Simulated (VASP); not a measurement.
# ZrPbO3 (P4/mmm) in VASP: further runs

The runs below take ZrPbO3 through single point, with r2SCAN.

Program: VASP 6.6.1. These are calculated values, not measurements. Logs are shortened: lines on timing, memory, paths and dates and some standing lists are left out, and cuts for length are marked.

### Step 1. The cell of the first run

Symmetry: P4/mmm, No. 123, tetragonal system. Conventional cell: a = 3.872 Å, b = 3.872 Å, c = 4.209 Å, α = 90.00°, β = 90.00°, γ = 90.00°. Zr (site symmetry 4/mmm) has 6 O at 1.94 to 2.10 Å within 2.6 Å. Pb (site symmetry 4/mmm) has 12 O at 2.74 to 2.86 Å and 8 Zr at 3.45 Å within 3.6 Å. Within 2.6 Å of O (site symmetry mmm) lie 2 Zr at 1.94 Å. O (site symmetry 4/mmm) has 2 Zr at 2.10 Å and 4 Pb at 2.74 Å within 2.8 Å.

### Step 2. Single point, r2SCAN (strain -0.080 along x and y, +0.000 along z)

Contents of POSCAR:

```
ZrPbO3
1.0
    3.8722183600      0.0000000000      0.0000000000
    0.0000000000      3.8722183600      0.0000000000
    0.0000000000      0.0000000000      4.2089330000
Zr Pb O
1 1 3
Direct
    0.0000000000      0.0000000000      0.0000000000
    0.5000000000      0.5000000000      0.5000000000
    0.5000000000      0.0000000000      0.0000000000
    0.0000000000      0.0000000000      0.5000000000
    0.0000000000      0.5000000000      0.0000000000
```

Contents of INCAR.step1:

```
ALGO     = Normal         # electronic algorithm
EDIFF    = 1E-4           # SCF threshold, eV
ENCUT    = 520            # plane-wave cutoff, eV
GGA      = PE             # functional
ISMEAR   = 0              # smearing method
LASPH    = T              # aspherical terms in the spheres
LCHARG   = F              # write CHGCAR
LREAL    = F              # projectors in reciprocal space
LWAVE    = T              # write WAVECAR
NBANDS   = 30             # bands
NELM     = 80             # most SCF steps
PREC     = Accurate       # precision mode
SIGMA    = 0.05           # smearing width, eV
```

Contents of INCAR.step2:

```
ALGO     = Normal         # electronic algorithm
EDIFF    = 1E-6           # SCF threshold, eV
ENCUT    = 520            # plane-wave cutoff, eV
ISIF     = 2              # what is computed and relaxed
ISMEAR   = 0              # smearing method
ISTART   = 1            
LASPH    = T              # aspherical terms in the spheres
LCHARG   = F              # write CHGCAR
LMIXTAU  = T            
LREAL    = F              # projectors in reciprocal space
LWAVE    = F              # write WAVECAR
METAGGA  = R2SCAN         # meta-GGA
NBANDS   = 30             # bands
NELM     = 80             # most SCF steps
PREC     = Accurate       # precision mode
SIGMA    = 0.05           # smearing width, eV
```

Contents of KPOINTS:

```
k-points
0
Gamma
  6 6 6
```

Potentials or basis: VASP PAW PBE potentials, release 64 (Zr_sv, Pb_d, O).

Started as:

```console
$ cat potpaw_PBE.64/Zr_sv/POTCAR potpaw_PBE.64/Pb_d/POTCAR potpaw_PBE.64/O/POTCAR > POTCAR
$ cp INCAR.step1 INCAR
$ mpirun -np 1 vasp_std > vasp.out
$ cp INCAR.step2 INCAR
$ mpirun -np 1 vasp_std > vasp.out
```

OUTCAR:

```text
EDIFF = 1E-6
   ENCUT = 520
   ISIF = 2
   ISMEAR = 0
   ISTART = 1
   LASPH = T
   LREAL = F
   METAGGA = R2SCAN
   NELM = 80
   PREC = Accurate

 ion  position               nearest neighbor table
   1  0.000  0.000  0.000-   3 1.94   5 1.94   5 1.94   3 1.94   4 2.10   4 2.10   2 3.45   2 3.45
                             2 3.45   2 3.45   2 3.45   2 3.45   2 3.45   2 3.45
   2  0.500  0.500  0.500-   4 2.74   4 2.74   4 2.74   4 2.74   5 2.86   3 2.86   3 2.86   3 2.86
                             5 2.86   5 2.86   5 2.86   3 2.86   1 3.45   1 3.45   1 3.45   1 3.45
   3  0.500  0.000  0.000-   1 1.94   1 1.94   2 2.86   2 2.86   2 2.86   2 2.86
   4  0.000  0.000  0.500-   1 2.10   1 2.10   2 2.74   2 2.74   2 2.74   2 2.74
   5  0.000  0.500  0.000-   1 1.94   1 1.94   2 2.86   2 2.86   2 2.86   2 2.86

  LATTYP: Found a simple tetragonal cell.
 ALAT       =     3.8722183600
 C/A-ratio  =     1.0869565217

  Lattice vectors:

 A1 = (   3.8722183600,   0.0000000000,   0.0000000000)
 A2 = (   0.0000000000,   3.8722183600,   0.0000000000)
 A3 = (   0.0000000000,   0.0000000000,   4.2089330000)

Analysis of symmetry for initial positions (statically):
=====================================================================
 Subroutine PRICEL returns:
 Original cell was already a primitive cell.

 Routine SETGRP: Setting up the symmetry group for a
 simple tetragonal supercell.

 Subroutine GETGRP returns: Found 16 space group operations
 (whereof 16 operations were pure point group operations)
 out of a pool of 16 trial point group operations.

The static configuration has the point symmetry D_4h.

Analysis of symmetry for dynamics (positions and initial velocities):
=====================================================================
 Subroutine PRICEL returns:
 Original cell was already a primitive cell.

 Routine SETGRP: Setting up the symmetry group for a
 simple tetragonal supercell.

 Subroutine GETGRP returns: Found 16 space group operations
 (whereof 16 operations were pure point group operations)
 out of a pool of 16 trial point group operations.

The dynamic configuration has the point symmetry D_4h.

 Subroutine INISYM returns: Found 16 space group operations
 (whereof 16 operations are pure point group operations),
 and found     1 'primitive' translations

----------------------------------------------------------------------------------------

                                     Primitive cell

  volume of cell :      63.1091

  direct lattice vectors                    reciprocal lattice vectors
     3.872218360  0.000000000  0.000000000     0.258249899  0.000000000  0.000000000
     0.000000000  3.872218360  0.000000000     0.000000000  0.258249899  0.000000000
     0.000000000  0.000000000  4.208933000     0.000000000  0.000000000  0.237589907

  length of vectors
     3.872218360  3.872218360  4.208933000     0.258249899  0.258249899  0.237589907

  position of ions in fractional coordinates (direct lattice)
     0.000000000  0.000000000  0.000000000
     0.500000000  0.500000000  0.500000000
     0.500000000  0.000000000  0.000000000
     0.000000000  0.000000000  0.500000000
     0.000000000  0.500000000  0.000000000

  ion indices of the primitive-cell ions
   primitive index   ion index
                 1           1
                 2           2
                 3           3
                 4           4
                 5           5

----------------------------------------------------------------------------------------

 KPOINTS: k-points

Automatic generation of k-mesh.
 Grid dimensions read from file:
 generate k-points for:    6    6    6

 Generating k-lattice:

  Cartesian coordinates                     Fractional coordinates (reciprocal lattice)
     0.043041650  0.000000000  0.000000000     0.166666667  0.000000000  0.000000000
     0.000000000  0.043041650  0.000000000     0.000000000  0.166666667  0.000000000
     0.000000000  0.000000000  0.039598318     0.000000000  0.000000000  0.166666667

  Length of vectors
     0.043041650  0.043041650  0.039598318

  Shift w.r.t. Gamma in fractional coordinates (k-lattice)
     0.000000000  0.000000000  0.000000000

 Subroutine IBZKPT returns following result:
 ===========================================

 Found     40 irreducible k-points:

 Following reciprocal coordinates:
            Coordinates               Weight
  0.000000  0.000000  0.000000      1.000000
  0.166667  0.000000  0.000000      4.000000
  0.333333  0.000000  0.000000      4.000000
  0.500000  0.000000  0.000000      2.000000
  0.166667  0.166667  0.000000      4.000000
  0.333333  0.166667  0.000000      8.000000
[... 16 lines left out ...]
  0.333333  0.000000  0.333333      8.000000
  0.500000  0.000000  0.333333      4.000000
 [... further k-points ...]
   k-points           NKPTS =     40   k-points in BZ     NKDIM =     40   number of bands    NBANDS=     30
   number of dos      NEDOS =    301   number of ions     NIONS =      5
   total plane-waves  NPLWV =  28800
   dimension x,y,z NGX =    30 NGY =   30 NGZ =   32
   dimension x,y,z NGXF=    60 NGYF=   60 NGZF=   64
   ions per type =               1   1   3
   NGX,Y,Z   is equivalent  to a cutoff of  12.88, 12.88, 12.64 a.u.
   NGXF,Y,Z  is equivalent  to a cutoff of  25.76, 25.76, 25.28 a.u.
 SYSTEM =  unknown system
   PREC   = accura    normal or accurate (medium, high low for compatibility)
   ISTART =      1    job   : 0-new  1-cont  2-samecut
   ICHARG =      0    charge: 1-file 2-atom 10-const
   ISPIN  =      1    spin polarized calculation?
   LNONCOLLINEAR =      F non collinear calculations
   LSORBIT =      F    spin-orbit coupling
   LASPH  =      T    aspherical Exc in radial PAW
   ENCUT  =  520.0 eV  38.22 Ry    6.18 a.u.   7.20  7.20  7.83*2*pi/ulx,y,z
   NELM   =     80;   NELMIN=  2; NELMDL=  0     # of ELM steps
   EDIFF  = 0.1E-05   stopping-criterion for ELM
   LREAL  =      F    real-space projection
   EDIFFG = 0.1E-04   stopping-criterion for IOM
   NSW    =      0    number of steps for IOM
   IBRION =     -1    ionic relax: 0-MD 1-quasi-New 2-CG
   NFREE  =      0    steps in history (QN), initial steepest desc. (CG)
   ISIF   =      2    stress and relaxation
   ISYM   =      2    0-nonsym 1-usesym 2-fastsym
   POTIM  = 0.5000    time-step for ionic-motion
   TEBEG  =    0.0;   TEEND  =   0.0 temperature during run
   PSTRESS=    0.0 pullay stress
   NELECT =      44.0000    total number of electrons
   NUPDOWN=      -1.0000    fix difference up-down
   EMIN   =  10.00;   EMAX   =-10.00  energy-range for DOS
   EFERMI =   0.00;   METHOD = LEGACY
   ISMEAR =     0;   SIGMA  =   0.05  broadening in eV -4-tet -1-fermi 0-gaus
   EFERMI_NEDOS =   21; number of points for ismear=-14 and -15
   IALGO  =     38    algorithm
   IMIX   =      4    mixing-type and parameters
     AMIX     =   0.40;   BMIX     =  1.00
     AMIX_MAG =   1.60;   BMIX_MAG =  1.00
  volume/ion in A,a.u.               =      12.62        85.18
  Fermi-wavevector in a.u.,A,eV,Ry     =   1.451650  2.743220 28.671378  2.107287
  Thomas-Fermi vector in A             =   2.569122
   LORBIT       =      0    0 simple, 1 ext, 2 COOP (PROOUT), +10 PAW based schemes
   METAGGA = R2SCAN    functional components
   LHFCALC =     F    Hartree Fock is set to
   AEXX    =    0.0000 exact exchange contribution
   IVDW    =     0    specifies the selected vdW correction
   LEPSILON=     F    determine dielectric tensor
   LRPA    =     F    only Hartree local field effects (RPA)
 non-spin polarized calculation
 Gauss-broadening in eV      SIGMA  =   0.05
  energy-cutoff  :      520.00
  volume of cell :       63.11
 maximum number of plane-waves:      1716
 NGX is ok and might be reduce to    30
   NGX = 15   NGY = 15   NGZ = 15

 number of electron      44.0000007 magnetization

 Free energy of the ion-electron system (eV)
  ---------------------------------------------------
  ext. energy  EPLUGINS =         0.00000000
  ---------------------------------------------------
  free energy    TOTEN  =      -109.25051958 eV

  energy without entropy =     -109.25051958  energy(sigma->0) =     -109.25051958

 E-fermi :   7.3710     XC(G=0): -12.3282

 val. band max:        7.0146534401   @ k =   0.5000   0.0000   0.0000
 cond. band min:       9.5668653301   @ k =   0.5000   0.0000   0.0000
 fundamental gap:      2.5522118900
 Fermi energy:         7.3710269223

 k-point     1 :       0.0000    0.0000    0.0000
  band No.  band energies     occupation
      1     -41.1214      2.00000
      2     -18.9072      2.00000
      3     -18.9072      2.00000
      4     -18.6757      2.00000
      5     -11.7403      2.00000
      6     -11.3970      2.00000
[... 22 lines left out ...]
     29      15.2543      0.00000
     30      16.6934      0.00000

 k-point     2 :       0.1667    0.0000    0.0000
  band No.  band energies     occupation
      1     -41.1181      2.00000
      2     -19.1205      2.00000
      3     -18.9028      2.00000
      4     -18.6709      2.00000
      5     -11.5891      2.00000
      6     -11.1400      2.00000
[... 22 lines left out ...]
     29      15.4907      0.00000
     30      17.6811      0.00000

 k-point     3 :       0.3333    0.0000    0.0000
  band No.  band energies     occupation
      1     -41.1113      2.00000
      2     -19.4945      2.00000
      3     -18.8937      2.00000
      4     -18.6613      2.00000
      5     -11.4871      2.00000
      6     -11.0010      2.00000
[... 22 lines left out ...]
     29      15.6252      0.00000
     30      18.7873      0.00000

 k-point     4 :       0.5000    0.0000    0.0000
  band No.  band energies     occupation
      1     -41.1079      2.00000
      2     -19.6615      2.00000
      3     -18.8892      2.00000
      4     -18.6565      2.00000
      5     -11.4482      2.00000
      6     -10.9379      2.00000
[... 616 lines left out ...]
     29      17.4765      0.00000
     30      18.4289      0.00000

 k-point    23 :       0.3333    0.0000    0.3333
  band No.  band energies     occupation
      1     -41.1083      2.00000
      2     -19.4852      2.00000
      3     -18.9216      2.00000
      4     -18.8884      2.00000
      5     -11.4854      2.00000
      6     -10.2386      2.00000
[... 22 lines left out ...]
     29      17.6395      0.00000
     30      19.7486      0.00000

 k-point    24 :       0.5000    0.0000    0.3333
  band No.  band energies     occupation
      1     -41.1049      2.00000
      2     -19.6511      2.00000
      3     -18.9146      2.00000
      4     -18.8834      2.00000
      5     -11.4930      2.00000
      6     -10.1412      2.00000
[... 22 lines left out ...]
     29      17.6703      0.00000
     30      19.8227      0.00000

 [... further k-points ...]
[... 5 lines left out ...]
  --------------------------------------------------------------------------------------
  -------------------------------------------------------------------------------------
  Total       16.9851390     16.9851390      4.7922382      0.0000000      0.0000000      0.0000000
  in kB      431.2091780    431.2091780    121.6626535      0.0000000      0.0000000      0.0000000
  external PRESSURE =     328.0270032 kB  Pullay stress =       0.0000000 kB

 VOLUME and BASIS-vectors are now :
 -----------------------------------------------------------------------------
  energy-cutoff  :      520.00
  volume of cell :       63.11
      direct lattice vectors                 reciprocal lattice vectors
     3.872218360  0.000000000  0.000000000     0.258249899  0.000000000  0.000000000
     0.000000000  3.872218360  0.000000000     0.000000000  0.258249899  0.000000000
     0.000000000  0.000000000  4.208933000     0.000000000  0.000000000  0.237589907

 POSITION                                       TOTAL-FORCE (eV/Angst)
 -----------------------------------------------------------------------------------
      0.00000      0.00000      0.00000         0.000000      0.000000      0.000000
      1.93611      1.93611      2.10447         0.000000      0.000000      0.000000
      1.93611      0.00000      0.00000         0.000000      0.000000      0.000000
      0.00000      0.00000      2.10447         0.000000      0.000000      0.000000
      0.00000      1.93611      0.00000         0.000000      0.000000      0.000000
 -----------------------------------------------------------------------------------
    total drift:                                0.000000     -0.000000      0.000000

  FREE ENERGIE OF THE ION-ELECTRON SYSTEM (eV)
  ---------------------------------------------------
  free  energy   TOTEN  =      -109.2505195766 eV

  energy  without entropy=     -109.2505195766  energy(sigma->0) =     -109.25051958
```

Run time: 4 min. Hardware: 1 thread of Intel Xeon 6975P-C, shared host; peak memory 0.22 GiB.

What came out:

```
Free energy            : -109.2505 eV
Pressure               : 32.8 GPa
Band gap on the k mesh : 2.55 eV, direct
```

Caveat: the cell differs from its parent crystal (strain -0.080 along x and y, +0.000 along z); the PAW data sets were made with another functional, which shifts forces and pressure a little; spin-orbit coupling is left out, which moves the levels of the heavy elements. A k mesh can miss the band edges.

### Step 3. Single point, r2SCAN (strain -0.080 along x and y, +0.040 along z)

Changes to POSCAR since step 2:

```diff
@@ -4,3 +4,3 @@
     0.0000000000      3.8722183600      0.0000000000
-    0.0000000000      0.0000000000      4.2089330000
+    0.0000000000      0.0000000000      4.3772903200
 Zr Pb O
```

Contents of INCAR.step1:

```
PREC = Accurate ; ENCUT = 520
ISMEAR = 0 ; SIGMA = 0.05
LREAL = F ; LASPH = T
NELM = 100 ; NBANDS = 30
GGA = PE ; ALGO = Normal
EDIFF = 1E-4 ; LWAVE = T
LCHARG = F
```

Contents of INCAR.step2:

```
PREC = Accurate ; ENCUT = 520
EDIFF = 1E-6 ; ISMEAR = 0
SIGMA = 0.05 ; LREAL = F
LASPH = T ; NELM = 100
ALGO = Normal ; ISIF = 2
LWAVE = F ; LCHARG = T
METAGGA = R2SCAN ; LMIXTAU = T
LELF = T ; LVHAR = T
NBANDS = 30 ; ISTART = 1
```

Contents of KPOINTS:

```
regular mesh
0
Gamma
  6 6 6
```

Potentials or basis: VASP PAW PBE potentials, release 64 (Zr_sv, Pb_d, O).

Started as:

```console
$ cat potpaw_PBE.64/Zr_sv/POTCAR potpaw_PBE.64/Pb_d/POTCAR potpaw_PBE.64/O/POTCAR > POTCAR
$ cp INCAR.step1 INCAR
$ mpirun -np 1 vasp_std > vasp.out
$ cp INCAR.step2 INCAR
$ mpirun -np 1 vasp_std > vasp.out
```

Wall time 4 min (1 thread of Intel Xeon 6975P-C, shared host); peak memory 0.23 GiB.

The run converged. Its results:

```
Free energy            : -109.3390 eV
Pressure               : 24.6 GPa
Band gap on the k mesh : 2.37 eV, direct
```

Stress tensor (GPa, compression positive):
```
37.20  0.00  0.00
 0.00 37.20  0.00
 0.00  0.00 -0.53
```

Levels at points of the mesh, in eV from the valence-band top:
```tsv
k point	band 19	band 20	band 21	band 22	band 23	band 24	band 25	band 26
(0.00, 0.00, 0.00)	-1.67	-1.14	-0.43	-0.43	3.98	3.98	4.29	6.55
(0.50, 0.00, 0.00)	-1.78	-1.21	-0.49	0.00	2.37	4.06	5.22	5.98
(0.50, 0.50, 0.00)	-3.29	-2.82	-1.62	-0.28	4.03	5.33	5.33	7.16
(0.00, 0.00, 0.50)	-1.99	-0.74	-0.47	-0.47	3.04	4.28	5.20	5.20
(0.50, 0.00, 0.50)	-2.19	-1.88	-0.60	-0.40	4.29	4.75	5.19	5.64
(0.50, 0.50, 0.50)	-3.76	-0.96	-0.96	-0.30	6.16	6.35	6.35	8.00
```

Caveat: the cell differs from its parent crystal (strain -0.080 along x and y, +0.040 along z); the PAW data sets were made with another functional, which shifts forces and pressure a little; spin-orbit coupling is left out, which moves the levels of the heavy elements. A k mesh can miss the band edges.

[end of part 1 of 2]
